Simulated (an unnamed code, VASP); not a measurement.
**HgS (Cinnabar) in two plane-wave programs**

Wanted: the spread between two codes on one cell, functional and k mesh. The cell is taken from a series of runs on this material, whose earlier steps may have relaxed, scaled, displaced or heated it; both programs get it as it stands.

Main program and level: unnamed code; plane waves, with VASP 6.6.1 beside it; PBE with D3(BJ).

### 1. The structure

It takes space group P3_221 (No. 154, trigonal). The conventional cell has a = 4.164 Å, b = 4.164 Å, c = 9.505 Å, α = 90.00°, β = 90.00°, γ = 120.00°. Nearest to Hg lie 4 S at 2.40 to 3.08 Å. Nearest to S lie 4 Hg at 2.40 to 3.08 Å. Farther neighbours and most contacts between anions are not listed.

### 2. The unnamed code: relaxation of cell and atoms, PBE with D3(BJ), pair 1

The unnamed code runs on its PAW soft_1 files.

The relaxed volume is the usual yardstick between codes: in a stiff, nearly cubic crystal its relative difference is about their pressure difference at one cell divided by the bulk modulus.

Contents of input.yaml:

```yaml
crystal:
  lattice:
    - [4.1636596506, 0.0, 0.0]
    - [-2.0818298253, 3.6058350301, 0.0]
    - [0.0, 0.0, 9.50506758]
  atoms:
    - { symbol: Hg, position: [0.7140438275, 0.0, 0.6666666667] }
    - { symbol: Hg, position: [0.0, 0.7140438275, 0.3333333333] }
    - { symbol: Hg, position: [0.2859561725, 0.2859561725, 0.0] }
    - { symbol: S, position: [0.4983328654, 0.0, 0.1666666667] }
    - { symbol: S, position: [0.0, 0.4983328654, 0.8333333333] }
    - { symbol: S, position: [0.5016671346, 0.5016671346, 0.5] }
kpoints:
  mp_grid: { grid: [9, 9, 4] }
hamiltonian:
  xc: pbe
  dispersion: d3bj
  pseudopotentials: { kind: paw, paw: { folder: soft_1 } }
scf:
  occupations: { method: fixed }
output:
  forces: true
  stress: true
  eigenvalues: true
  write_density: true
  write_potential: true
  elf: true
  volumetric_format: npy
relax:
  adjacent_minimum: "off"
  f_tol: 0.001
  max_steps: 60
  cell: { stress_tol: 0.01 }
```

Run with:

```console
$ dft run input.yaml --threads 4 --pin off --max-ram 15360MiB --backend cpu --events-out ev --progress --plain --runs-dir out
```

Numbers of over 12 decimals in the logs are rounded to 6 here.

Log:

```text
Engine: dft, x86_64-unknown-linux-gnu
Pseudopotentials: kind: paw
Pseudopotential: Hg, paw, valence charge 20, recommended cutoff 420 eV (normal), soft_1/Hg.paw
Pseudopotential: S, paw, valence charge 6, recommended cutoff 420 eV (normal), soft_1/S.paw
Functional definition: PBE
  parameter kappa = 0.804
  parameter beta = 0.066725
  exchange = pbe_x(kappa = kappa, mu = beta*pi^2/3)
  correlation = pbe_c(beta = beta)
Crystal: 6 atoms, lattice volume = 142.704 Å³
Basis set: ecut = 420 eV, 2737 PW (Γ), exchange–correlation on 60×60×128 points (8 copies of the dense FFT grid, shifted against one another)
Bands: 47, of which v1, the nominal top of the filled ones, is band 39 counted from 1 (38 counted from 0)
Symmetry: 6 space group operations
Space group: P3221 (ITA 154), of the structure as read, at distance tolerance 5.2e-5 Å
k-points: 43 of 324 (time reversal used)
Non-local potential: Hg, projectors of the file, l = 0: 3, l = 1: 2, l = 2: 2, l = 3: 1
Non-local potential: S, projectors of the file, l = 0: 2, l = 1: 2, l = 2: 1
PAW form: soft (Blöchl's): semilocal exchange-correlation on the pseudo side does not see the compensation charge
PAW one-centre angular grid: Hg, 590 points (default); XC on 64 Gauss nodes
PAW one-centre angular grid: S, 110 points (default); XC on 64 Gauss nodes
Initial density: superposition of atomic densities (chi_scale 0.1, normalization cell, long waves kept (reshape's long-wave potential 0.00 eV rms))
Initial wavefunctions: pseudopotential atomic-orbital guess
Functional: x = pbe(κ = 0.804, μ = 0.219515), c = pbe(β = 0.066725)
SCF iter   1: F=—  HF=-44155.998604 eV  |F-HF|=—  |Δ(HF+E_count)|=         —  Δρ=2.92e-2  dr2=1.17e0  ethr=3.10e-3  ⟨swp⟩=5.0  Hψ=7135  notcnv=0  defer=253
preconditioner: auto → Resta (q_TF=auto, 2.467 Å⁻¹)  ε∞=6.1  [insulator: Δε(μ)=1.443 eV  Ē_g=10.079 eV  n_scr=36 (ndim 8)  ℏωp=22.8 eV  f_vac=0.011  ε∞_Penn≈6.1]
SCF iter   2: F=—  HF=-44155.783044 eV  |F-HF|=—  |Δ(HF+E_count)|=   2.16e-1  Δρ=1.57e-2  dr2=2.82e-1  ethr=1.50e-3  ⟨swp⟩=2.0  Hψ=2471  notcnv=0  defer=250
SCF iter   3: F=—  HF=-44155.730849 eV  |F-HF|=—  |Δ(HF+E_count)|=   5.22e-2  Δρ=2.81e-3  dr2=9.49e-3  ethr=3.62e-4  ⟨swp⟩=2.0  Hψ=2886  notcnv=0  defer=255
SCF iter   4: F=—  HF=-44155.732664 eV  |F-HF|=—  |Δ(HF+E_count)|=   1.82e-3  Δρ=5.92e-4  dr2=4.27e-4  ethr=1.22e-5  ⟨swp⟩=2.8  Hψ=3675  notcnv=0  defer=256
SCF iter   5: F=—  HF=-44155.732942 eV  |F-HF|=—  |Δ(HF+E_count)|=   2.78e-4  Δρ=2.10e-4  dr2=5.04e-5  ethr=5.48e-7  ⟨swp⟩=2.0  Hψ=3329  notcnv=0  defer=255
SCF iter   6: F=—  HF=-44155.732958 eV  |F-HF|=—  |Δ(HF+E_count)|=   1.56e-5  Δρ=5.06e-5  dr2=5.40e-6  ethr=6.47e-8  ⟨swp⟩=2.0  Hψ=3374  notcnv=0  defer=216
SCF iter   7: F=—  HF=-44155.732965 eV  |F-HF|=—  |Δ(HF+E_count)|=   7.15e-6  Δρ=1.20e-5  dr2=3.30e-7  ethr=6.92e-9  ⟨swp⟩=2.0  Hψ=2991  notcnv=0  defer=228
[...]
SCF 4 converged in 6 iterations: F = -44155.732968 eV  dr2 = 1.25e-12
relax step   4: F+E_penalty+E_count = -44155.73296830 eV  Δ(F+E_penalty+E_count) = +1.370e-5 eV  max|allowed force component| = 6.534e-4 eV/Å  Δτ_max = 0.0000 Å  P = +0.002 GPa  Ω = 142.644 Å³  stress off target by 3.15e-3 GPa  SCF on the basis re-selected at this cell (its energy is not comparable with the rows above)  (6 SCF iters)
basis re-selected at this cell: Δ(F+E_penalty+E_count) = +1.370e-5 eV, ΔP = +0.000 GPa vs the last step (what re-selecting the basis moved, of the pressure what is left beyond the Pulay correction that the steps carried, after the strain that the cell walked since its last selection, with what the two solves' SCF thresholds leave and, on support functions, any second-order correction that the steps lacked; it is no m [...]
SCF converged after 6 iterations
Free energy (F): -44155.732968 eV
Harris-Foulkes:  -44155.732968 eV  (|F-HF|=7.28e-12)
Internal energy: -44155.732968 eV  (E = F + TS)
E sigma→0 (E₀):  -44155.732968 eV
Fermi energy:    8.759034 eV
--- Per-component energies (eV) ---
  E_band       = -1430.816673
  E_kinetic    = 2039.609781
  E_local      = -9740.666032  (includes V_loc(G=0)·N_el)
  E_nonlocal   = 351.813180
  E_hartree    = 4152.989073
  E_xc         = -895.935974
  E_vxc        = -994.408361  (∫ρ·V_xc dr)
  E_paw        = -31695.998525  (= ΣΔE_a)
  E_vpaw       = -1393.144864  (= ΣTr[D̂ρ^β])
  E_aug_tail   = 0.001489  (compensation charges beyond the density's cutoff)
  E_ewald      = -8365.481788
  E_disp       = -2.064171  (pairwise vdW)
  E_smearing   = -0.000000  (= −TS)
  E_closure    = 0.000000  (closes the sum)
  Σ components = -44155.732968   (vs F -44155.732968, Δ=0.00e0)
--- Forces (eV/Å), atoms counted from 1 ---
  atom   1  Hg    -0.00016876    -0.00000000    -0.00000000
  atom   2  Hg     0.00008438    -0.00014615    -0.00000000
  atom   3  Hg     0.00008438     0.00014615     0.00000000
  atom   4  S      0.00065344     0.00000000     0.00000000
  atom   5  S     -0.00032672     0.00056590     0.00000000
  atom   6  S     -0.00032672    -0.00056590    -0.00000000
  max |Σ_I F_I| component: 9.37e-17 eV/Å
--- Stress (GPa, compression-positive) ---
        0.002129      -0.000000      -0.000000
       -0.000000       0.002129      -0.000000
       -0.000000      -0.000000       0.003148
  P = ⅓ Tr σ = 0.0025 GPa (0.025 kbar)
--- Band table (eV; the first three rows and the last of 43) ---
  k-point 0: bands = [... 35 lower, 7.3583, 8.4160, 8.7288, 8.7288, 10.0267, 12.0181, 12.0181, 13.6256, ... 4 higher]
  k-point 1: bands = [... 35 lower, 7.5099, 8.5677, 8.6903, 8.7571, 10.2815, 11.6313, 11.9247, 13.4002, ... 4 higher]
  k-point 2: bands = [... 35 lower, 7.4819, 8.6738, 8.7242, 8.7242, 10.9305, 10.9305, 11.8028, 13.3918, ... 4 higher]
  k-point 42: bands = [... 35 lower, 6.7668, 6.8261, 6.8261, 8.2253, 11.3800, 12.0408, 12.0408, 13.7433, ... 4 higher]
--- Relaxed structure (3 steps of the walk, 3 accepted, 1 SCFs on fresh bases) ---
  F+E_penalty+E_count = -44155.73296830 eV   max|allowed force component| = 6.534e-4 eV/Å   (the final SCF, on the basis selected at the relaxed cell)
  cell:  # Å, volume = 142.6442 Å³
    - [4.162939, 0.0, -1.3156277443406696e-19]
    - [-2.081470, 3.605211, 0]
    - [-3.0033988532982144e-19, 0, 9.504369]
  atoms:
    - { symbol: Hg, position: [0.713912, 0, 0.666667] }
    - { symbol: Hg, position: [5.55351999352988e-17, 0.713912, 0.333333] }
    - { symbol: Hg, position: [0.286088, 0.286088, 0] }
    - { symbol: S, position: [0.498417, 0, 0.166667] }
    - { symbol: S, position: [5.557127299136027e-17, 0.498417, 0.833333] }
    - { symbol: S, position: [0.501583, 0.501583, 0.5] }
```

Elapsed: 15 s, on 4 threads of Intel Xeon Platinum 8488C (Sapphire Rapids), shared host; peak memory 0.72 GiB.

The column dr2 measures how far the density is from self-consistency, as an energy; F and HF (Harris–Foulkes) agree once it is small.

### 3. VASP: relaxation of cell and atoms, PBE with D3(BJ), pair 1

The same cell, functional and mesh now go to VASP, with its own data sets.

Lines of VASP's logs that name or quote its potential files are left out.

Contents of INCAR:

```
SYSTEM = HgS
PREC = Accurate
ENCUT = 500
EDIFF = 1E-07
NELM = 120
ISMEAR = 0
SIGMA = 0.01
LREAL = .FALSE.
ALGO = Normal
GGA = PE
IVDW = 12
NBANDS = 33
LORBIT = 11
LWAVE = .FALSE.
LCHARG = .FALSE.
ISIF = 3
IBRION = 2
NSW = 80
EDIFFG = -0.005
LASPH = .TRUE.
GGA_COMPAT = .FALSE.
NELMIN = 4
EFERMI = MIDGAP
KPAR = 2
```

Contents of POSCAR:

```
HgS
1.0
    4.1636600000      0.0000000000      0.0000000000
   -2.0818300000      3.6058350000      0.0000000000
    0.0000000000      0.0000000000      9.5050680000
Hg S
3 3
Direct
    0.7140437321      0.0000000469      0.6666666667
    0.9999999825      0.7140437965      0.3333333333
    0.2859562329      0.2859562973      0.0000000000
    0.4983327615      0.0000000469      0.1666666667
    0.9999999825      0.4983328259      0.8333333333
    0.5016672035      0.5016672679      0.5000000000
```

Contents of KPOINTS:

```
Automatic mesh
0
Gamma
9 9 4
0 0 0
```

PAW data sets: Hg and S (PBE family, release 64).

Run with:

```console
$ mpirun -np 2 vasp_std
```

Log:

```text
[banner, memory and clock lines left out]
running    2 mpi-ranks, on    1 nodes
 distrk:  each k-point on    1 cores,    2 groups
 distr:  one band on    1 cores,    1 groups

 POSCAR found type information on POSCAR HgS
 POSCAR found :  2 types and       6 ions
 LDA part: xc-table for (Slater+PW92), standard interpolation
 POSCAR, INCAR and KPOINTS ok, starting setup
 FFT: planning ... GRIDC
 FFT: planning ... GRID_SOFT
 FFT: planning ... GRID
 WAVECAR not read
 entering main loop
       N       E                     dE             d eps       ncg     rms          rms(c)
DAV:   1     0.393703184906E+03    0.39370E+03   -0.25423E+04  2838   0.146E+03
DAV:   2     0.911603245162E+01   -0.38459E+03   -0.37446E+03  3124   0.354E+02
DAV:   3    -0.148554897197E+02   -0.23972E+02   -0.23808E+02  3427   0.853E+01
DAV:   4    -0.151828012127E+02   -0.32731E+00   -0.32672E+00  3195   0.102E+01
DAV:   5    -0.151878792805E+02   -0.50781E-02   -0.50765E-02  3536   0.130E+00    0.167E+01
DAV:   6    -0.135208124308E+02    0.16671E+01   -0.44188E+00  3666   0.196E+01    0.131E+01
DAV:   7    -0.135447582097E+02   -0.23946E-01   -0.15883E+00  3271   0.584E+00    0.513E+00
DAV:   8    -0.135240283536E+02    0.20730E-01   -0.19381E-01  3232   0.366E+00    0.727E-01
DAV:   9    -0.135223727045E+02    0.16556E-02   -0.23888E-02  3220   0.145E+00    0.186E-01
DAV:  10    -0.135225012136E+02   -0.12851E-03   -0.10965E-03  3196   0.195E-01    0.142E-01
DAV:  11    -0.135225405105E+02   -0.39297E-04   -0.34652E-04  3408   0.133E-01    0.500E-02
DAV:  12    -0.135225638234E+02   -0.23313E-04   -0.62791E-05  2943   0.528E-02    0.303E-02
DAV:  13    -0.135225637041E+02    0.11938E-06   -0.16555E-06  3509   0.609E-03    0.206E-02
DAV:  14    -0.135225622423E+02    0.14617E-05   -0.62361E-06  3362   0.207E-02    0.364E-03
DAV:  15    -0.135225623544E+02   -0.11206E-06   -0.13156E-06  3278   0.568E-03    0.175E-03
DAV:  16    -0.135225622820E+02    0.72411E-07   -0.25119E-08  1525   0.108E-03
   1 F= -.15585335E+02 E0= -.15585335E+02  d E =-.155853E+02
[... from here on, the cycles between the ionic steps are left out ...]
   2 F= -.15586150E+02 E0= -.15586150E+02  d E =-.814709E-03
   3 F= -.15586517E+02 E0= -.15586517E+02  d E =-.118119E-02
   4 F= -.15586516E+02 E0= -.15586516E+02  d E =-.118088E-02
   5 F= -.15586554E+02 E0= -.15586554E+02  d E =-.375133E-04
   6 F= -.15586651E+02 E0= -.15586651E+02  d E =-.134264E-03
   7 F= -.15586772E+02 E0= -.15586772E+02  d E =-.255949E-03
   8 F= -.15586729E+02 E0= -.15586729E+02  d E =-.212304E-03
   9 F= -.15586801E+02 E0= -.15586801E+02  d E =-.284651E-03
  10 F= -.15586870E+02 E0= -.15586870E+02  d E =-.694933E-04
  11 F= -.15586978E+02 E0= -.15586978E+02  d E =-.177559E-03
 curvature:  -7.81 expect dE=-0.512E-03 dE for cont linesearch -0.351E-05
 trial: gam= 1.39125 g(F)=  0.713E-05 g(S)=  0.585E-04 ort = 0.614E-05 (trialstep = 0.986E+00)
 search vector abs. value=  0.245E-03
 bond charge predicted
       N       E                     dE             d eps       ncg     rms          rms(c)
DAV:   1    -0.135246834024E+02   -0.21205E-02   -0.87526E-02  2838   0.155E+00    0.154E-01
DAV:   2    -0.135244185547E+02    0.26485E-03   -0.12190E-03  3244   0.294E-01    0.538E-02
DAV:   3    -0.135243888335E+02    0.29721E-04   -0.87855E-05  3203   0.637E-02    0.493E-02
DAV:   4    -0.135243792060E+02    0.96275E-05   -0.12017E-05  3215   0.176E-02    0.909E-03
DAV:   5    -0.135243768774E+02    0.23286E-05   -0.49042E-06  3305   0.205E-02    0.552E-03
DAV:   6    -0.135243764602E+02    0.41719E-06   -0.49849E-07  2853   0.390E-03    0.302E-03
DAV:   7    -0.135243761991E+02    0.26107E-06   -0.44599E-08  1495   0.164E-03    0.891E-04
DAV:   8    -0.135243760739E+02    0.12516E-06   -0.13574E-08  1463   0.712E-04    0.366E-04
DAV:   9    -0.135243760537E+02    0.20255E-07   -0.31201E-09  1445   0.366E-04
  12 F= -.15587011E+02 E0= -.15587011E+02  d E =-.320367E-04
 trial-energy change:   -0.000032  1 .order   -0.000034   -0.000073    0.000006
 step:   0.9070(harm=  0.9169)  dis= 0.00140  next Energy=   -15.587011 (dE=-0.323E-04)
 reached required accuracy - stopping structural energy minimisation
```

From OUTCAR (step 3):

```text
ion  position               nearest neighbor table
   1  0.714  0.000  0.667-   5 2.40   6 2.40   5 3.08   6 3.08   5 3.28   6 3.28   3 3.78   2 3.78

  LATTYP: Found a hexagonal cell.
 ALAT       =     4.1636600000
 C/A-ratio  =     2.2828636344

 Subroutine GETGRP returns: Found  6 space group operations
 (whereof  2 operations were pure point group operations)

The static configuration has the point symmetry C_2 .
 The point group associated with its full space group is D_3 .

 Found     43 irreducible k-points:

   k-points           NKPTS =     43   k-points in BZ     NKDIM =     43   number of bands    NBANDS=     33

   dimension x,y,z NGX =    30 NGY =   30 NGZ =   70
   dimension x,y,z NGXF=    60 NGYF=   60 NGZF=  140

   ENCUT  =  500.0 eV  36.75 Ry    6.06 a.u.   7.59  7.59 17.33*2*pi/ulx,y,z

   NELECT =      54.0000    total number of electrons

 k-points in reciprocal lattice and weights: Automatic mesh
   0.00000000  0.00000000  0.00000000       0.003
   0.11111111 -0.00000000  0.00000000       0.019
   0.22222222 -0.00000000  0.00000000       0.019
   0.33333333  0.00000000  0.00000000       0.019
   0.44444444 -0.00000000  0.00000000       0.019
   0.11111111  0.11111111  0.00000000       0.019
   0.22222222  0.11111111  0.00000000       0.037
   0.33333333  0.11111111  0.00000000       0.037
   0.44444444  0.11111111  0.00000000       0.019
[...]
0.33333333  0.22222222  0.50000000       0.037
   0.33333333  0.33333333  0.50000000       0.006

 Edisp (eV)   -2.06442

 average (electrostatic) potential at core
       1 -40.4904       2 -40.4904       3 -40.4904       4 -88.7830       5 -88.7830
       6 -88.7830

 E-fermi :   2.8379

 k-point     1 :       0.0000    0.0000    0.0000
  band No.  band energies     occupation
    ...
     23       0.8492      2.00000
     24       0.8492      2.00000
     25       1.8880      2.00000
     26       2.1973      2.00000
     27       2.1973      2.00000
     28       3.4472      0.00000
     29       5.4637      0.00000
     30       5.4637      0.00000
     31       7.1048      0.00000
     32       7.1048      0.00000
    ...

 k-point     2 :       0.1111   -0.0000    0.0000
  band No.  band energies     occupation
    ...
     23       0.8262      2.00000
     24       1.2726      2.00000
     25       1.7235      2.00000
     26       1.9897      2.00000
     27       2.1336      2.00000
     28       3.6556      0.00000
     29       5.6784      0.00000
     30       5.7510      0.00000
     31       6.7066      0.00000
     32       6.8949      0.00000
    ...

 k-point     3 :       0.2222   -0.0000    0.0000
  band No.  band energies     occupation
    ...
     23       0.6807      2.00000
     24       0.8667      2.00000
     25       1.2056      2.00000
     26       1.7534      2.00000
     27       2.0440      2.00000
     28       4.3396      0.00000
     29       5.2505      0.00000
     30       5.9067      0.00000
     31       6.3211      0.00000
     32       7.5601      0.00000
    ...

 Edisp (eV)   -2.06263

  Total      -0.00576    -0.00576    -0.02897     0.00000     0.00000     0.00000
  in kB      -0.06470    -0.06470    -0.32525     0.00000     0.00000     0.00000
  external pressure =       -0.15 kB  Pullay stress =        0.00 kB

  energy-cutoff  :      500.00
  volume of cell :      142.73
      direct lattice vectors                 reciprocal lattice vectors
     4.161855904  0.000000000 -0.000000000     0.240277420  0.138724246  0.000000000
    -2.080927952  3.604272607 -0.000000000    -0.000000000  0.277448492  0.000000000
     0.000000000 -0.000000000  9.515000097    -0.000000000  0.000000000  0.105097214

 POSITION                                       TOTAL-FORCE (eV/Angst)
 -----------------------------------------------------------------------------------
      2.95559      0.00000      6.34333        -0.001893      0.000000      0.000000
      2.68406      2.55961      3.17167         0.000947     -0.001639     -0.000000
      0.60313      1.04466     -0.00000         0.000947      0.001639      0.000000
      2.08710      0.00000      1.58583        -0.002123      0.000000      0.000000
      3.11831      1.80748      7.92917         0.001062     -0.001839      0.000000
      1.03738      1.79679      4.75750         0.001062      0.001839     -0.000000
 -----------------------------------------------------------------------------------
    total drift:                                0.000380     -0.000229     -0.000023

  FREE ENERGIE OF THE ION-ELECTRON SYSTEM (eV)
  ---------------------------------------------------
  free  energy   TOTEN  =       -15.5870105314 eV

  energy  without entropy=      -15.5870105314  energy(sigma->0) =      -15.58701053

 reached required accuracy - stopping structural energy minimisation

 total charge
# of ion       s       p       d       tot
------------------------------------------
    1        0.766   0.339   9.362  10.468
    2        0.766   0.339   9.362  10.468
    3        0.766   0.339   9.362  10.468
    4        1.356   2.307   0.000   3.663
    5        1.356   2.307   0.000   3.663
    6        1.356   2.307   0.000   3.663
--------------------------------------------------
tot          6.366   7.939  28.087  42.392

[... 3 further parts left out ...]
```

The run keeps the 6 symmetry operations of its start, so it cannot find a distortion of lower symmetry.

### 4. Side by side

Known differences besides the potentials themselves: fixed occupations in the unnamed code, narrow Gaussian smearing in VASP; the data sets hold 78 valence electrons in the unnamed code (on its PAW soft_1 files) and 54 in VASP; the cutoff is 420 eV in the unnamed code and 500 eV in VASP; the unnamed code adds a Pulay correction to the stress that steers its cell, VASP none. Total energies have different zeros and are not compared.

Compared:

| quantity | unnamed code | VASP | difference |
| --- | --- | --- | --- |
| volume (Å³) | 142.64 | 142.73 | -0.06 % |
| edge a after relaxation, in the typed setting (Å) | 4.163 | 4.162 | +0.02 % |
| edge c after relaxation, in the typed setting (Å) | 9.504 | 9.515 | -0.11 % |

[end of part 1 of 2]

[Lines on the potential files, build, host, timing and source positions are cut from VASP's logs without a mark.]

[Logs are printed without paths, hosts, clocks, repeated set-up lines and the standing remarks that a program may print on its own settings, such as how far it seeks lower states.]

[Hosts, paths, dates, database ids (printed as entryN), source tags and the programs' standing remarks are cut or masked in the printed files.]

[VASP runs that did not converge can be left out without a line of their own.]
